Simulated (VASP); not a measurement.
# LiPb (R-3m) in VASP: notebook, part 2 of 2

VASP 6.6.1. Earlier steps stand in the parts before.

## (4) Single point, r2SCAN (strain +0.015 along x and y, -0.015 along z)

The input, POSCAR:

```
LiPb
1.0
    2.5309027882      1.4612174060      2.0317299500
   -2.5309027882      1.4612174060      2.0317299500
    0.0000000000     -2.9224348121      2.0317299500
Li Pb
1 1
Direct
    0.5000000000      0.5000000000      0.5000000000
    0.0000000000      0.0000000000      0.0000000000
```

The input, INCAR.step1:

```
SYSTEM = LiPb
ALGO = Normal
EDIFF = 1E-4
ENCUT = 520
GGA = PE
ISMEAR = 0
LASPH = .TRUE.
LCHARG = .FALSE.
LREAL = .FALSE.
LWAVE = .TRUE.
NBANDS = 16
NELM = 80
PREC = Accurate
SIGMA = 0.15
```

The input, INCAR.step2:

```
SYSTEM = LiPb
ALGO = Normal
EDIFF = 1E-7
ENCUT = 520
ISIF = 2
ISMEAR = 0
ISTART = 1
LASPH = .TRUE.
LCHARG = .FALSE.
LMIXTAU = .TRUE.
LREAL = .FALSE.
LWAVE = .FALSE.
METAGGA = R2SCAN
NBANDS = 16
NELM = 80
PREC = Accurate
SIGMA = 0.15
```

The input, KPOINTS:

```
k-points
0
G
  12 12 12
  0 0 0
```

Started as:

```
cat potpaw_PBE.64/Li_sv/POTCAR potpaw_PBE.64/Pb_d/POTCAR > POTCAR
cp INCAR.step1 INCAR
mpirun -np 1 vasp_std > vasp.out
cp INCAR.step2 INCAR
mpirun -np 1 vasp_std > vasp.out
```

Run time: 6.9 min. Hardware: 1 thread of Intel Xeon Platinum 8259CL at 2.50GHz (Skylake/Cascade Lake), shared host; peak memory 0.26 GiB.

Results (log left out):

```
Free energy            : -59.3204 eV
Band gap on the k mesh : zero (an odd number of electrons rules out a gap without spin polarisation)
```

Levels at points of the mesh, in eV from the Fermi level:
```csv
k point,band 7,band 8,band 9,band 10,band 11,band 12
"(0.00, 0.00, 0.00)",-11.02,2.28,2.42,2.42,6.13,6.70
"(0.50, 0.00, 0.00)",-9.42,-4.18,4.65,4.72,6.49,7.92
"(0.50, 0.50, 0.00)",-7.64,-2.99,-2.91,2.62,6.60,9.22
"(0.50, 0.50, 0.50)",-5.97,-0.81,-0.81,-0.67,2.75,2.75
```

Caveat: the cell differs from its parent crystal (strain +0.015 along x and y, -0.015 along z); spin-orbit coupling is left out, which moves the levels of the heavy elements.

## (5) Single point, r2SCAN (strain +0.000 along x and y, +0.030 along z)

The input, POSCAR:

```
LiPb
1.0
    2.4935002839      1.4396230601      2.1245501000
   -2.4935002839      1.4396230601      2.1245501000
    0.0000000000     -2.8792461203      2.1245501000
Li Pb
1 1
Direct
    0.5000000000      0.5000000000      0.5000000000
    0.0000000000      0.0000000000      0.0000000000
```

The input, INCAR.step1:

```
ALGO     = Normal         # electronic algorithm
EDIFF    = 1E-4           # SCF threshold, eV
ENCUT    = 520            # plane-wave cutoff, eV
GGA      = PE             # functional
ISMEAR   = 0              # smearing method
LASPH    = T              # aspherical terms in the spheres
LCHARG   = F              # write CHGCAR
LREAL    = F              # projectors in reciprocal space
LWAVE    = T              # write WAVECAR
NBANDS   = 16             # bands
NELM     = 80             # most SCF steps
PREC     = Accurate       # precision mode
SIGMA    = 0.15           # smearing width, eV
```

The input, INCAR.step2:

```
ALGO     = Normal         # electronic algorithm
EDIFF    = 1E-7           # SCF threshold, eV
ENCUT    = 520            # plane-wave cutoff, eV
ISIF     = 2              # what is computed and relaxed
ISMEAR   = 0              # smearing method
ISTART   = 1            
LASPH    = T              # aspherical terms in the spheres
LCHARG   = F              # write CHGCAR
LMIXTAU  = T            
LREAL    = F              # projectors in reciprocal space
LWAVE    = F              # write WAVECAR
METAGGA  = R2SCAN         # meta-GGA
NBANDS   = 16             # bands
NELM     = 80             # most SCF steps
PREC     = Accurate       # precision mode
SIGMA    = 0.15           # smearing width, eV
```

The input, KPOINTS:

```
k-points
0
Gamma
  12 12 12
```

Started as:

```
cat potpaw_PBE.64/Li_sv/POTCAR potpaw_PBE.64/Pb_d/POTCAR > POTCAR
cp INCAR.step1 INCAR
mpirun -np 1 vasp_std > vasp.out
cp INCAR.step2 INCAR
mpirun -np 1 vasp_std > vasp.out
```

Run time: 6.1 min. Hardware: 1 thread of Intel Xeon Platinum 8259CL at 2.50GHz (Skylake/Cascade Lake), shared host; peak memory 0.26 GiB.

The run converged. Its results:

```
Free energy            : -59.3128 eV
Band gap on the k mesh : zero (an odd number of electrons rules out a gap without spin polarisation)
```

Levels at points of the mesh, in eV from the Fermi level:
```tsv
k point	band 5	band 6	band 7	band 8	band 9	band 10	band 11	band 12	band 13	band 14
(0.00, 0.00, 0.00)	-17.24	-17.24	-10.92	2.26	2.26	2.61	6.00	6.68	6.68	13.04
(0.50, 0.00, 0.00)	-17.26	-17.23	-9.36	-4.10	4.52	4.72	6.37	7.76	8.06	8.75
(0.50, 0.50, 0.00)	-17.30	-17.11	-7.63	-2.98	-2.78	2.62	6.40	9.05	9.69	9.81
(0.50, 0.50, 0.50)	-17.11	-17.11	-6.03	-0.95	-0.61	-0.61	2.61	2.93	2.93	7.08
```

Caveat: the cell differs from its parent crystal (strain +0.000 along x and y, +0.030 along z); spin-orbit coupling is left out, which moves the levels of the heavy elements.

## (6) Single point, r2SCAN (strain +0.030 along x and y, -0.030 along z)

The input, POSCAR:

```
LiPb
1.0
    2.5683052924      1.4828117519      2.0007899000
   -2.5683052924      1.4828117519      2.0007899000
    0.0000000000     -2.9656235039      2.0007899000
Li Pb
1 1
Direct
    0.5000000000      0.5000000000      0.5000000000
    0.0000000000      0.0000000000      0.0000000000
```

The input, INCAR.step1:

```
SYSTEM = LiPb
PREC = Accurate
ENCUT = 520
ISMEAR = 0
SIGMA = 0.15
LREAL = .False.
LASPH = .True.
NELM = 80
NBANDS = 16
GGA = PE
ALGO = Normal
EDIFF = 1E-4
LWAVE = .True.
LCHARG = .False.
```

The input, INCAR.step2:

```
SYSTEM = LiPb
PREC = Accurate
ENCUT = 520
EDIFF = 1E-6
ISMEAR = 0
SIGMA = 0.15
LREAL = .False.
LASPH = .True.
NELM = 80
ALGO = Normal
ISIF = 2
LWAVE = .False.
LCHARG = .True.
METAGGA = R2SCAN
LMIXTAU = .True.
LELF = .True.
LVHAR = .True.
NBANDS = 16
ISTART = 1
```

The input, KPOINTS:

```
regular mesh
0
Gamma
  12 12 12
  0 0 0
```

Potentials or basis: VASP PAW PBE potentials, release 64 (Li_sv, Pb_d).

Started as:

```
cat potpaw_PBE.64/Li_sv/POTCAR potpaw_PBE.64/Pb_d/POTCAR > POTCAR
cp INCAR.step1 INCAR
mpirun -np 1 vasp_std > vasp.out
cp INCAR.step2 INCAR
mpirun -np 1 vasp_std > vasp.out
```

Wall time 5.7 min (1 thread of Intel Xeon Platinum 8259CL at 2.50GHz (Skylake/Cascade Lake), shared host); peak memory 0.27 GiB.

It converged, with:

- Free energy: -59.3108 eV
- Band gap on the k mesh: zero (an odd number of electrons rules out a gap without spin polarisation)

Levels at points of the mesh, in eV from the Fermi level:
```csv
k point,band 7,band 8,band 9,band 10,band 11,band 12
"(0.00, 0.00, 0.00)",-10.93,2.11,2.51,2.51,6.00,6.68
"(0.50, 0.00, 0.00)",-9.37,-4.11,4.51,4.71,6.34,7.90
"(0.50, 0.50, 0.00)",-7.64,-3.00,-2.77,2.62,6.41,8.97
"(0.50, 0.50, 0.50)",-6.03,-0.85,-0.85,-0.50,2.68,2.68
```

Caveat: the cell differs from its parent crystal (strain +0.030 along x and y, -0.030 along z); spin-orbit coupling is left out, which moves the levels of the heavy elements.

## (7) The runs side by side

| cell | gap on the mesh (eV) |
| --- | --- |
| a = 3.542 Å, angles 91.2°, 2 atoms | none |
| a = 3.560 Å, angles 88.9°, 2 atoms | none |
| a = 3.559 Å, angles 90.6°, 2 atoms | none |
| a = 3.578 Å, angles 88.3°, 2 atoms | none |
| a = 3.577 Å, angles 91.8°, 2 atoms | none |

Alike in all rows: task single point; level r2SCAN; potentials or basis VASP PAW PBE potentials, release 64 (Li_sv, Pb_d); no spin polarisation; k mesh 12 × 12 × 12; cutoff (eV) 520; smearing gaussian 0.15 eV.

Caveats: spin-orbit coupling is left out, which moves the levels of the heavy elements.

Absolute energies hang on the potentials; compare differences alone.
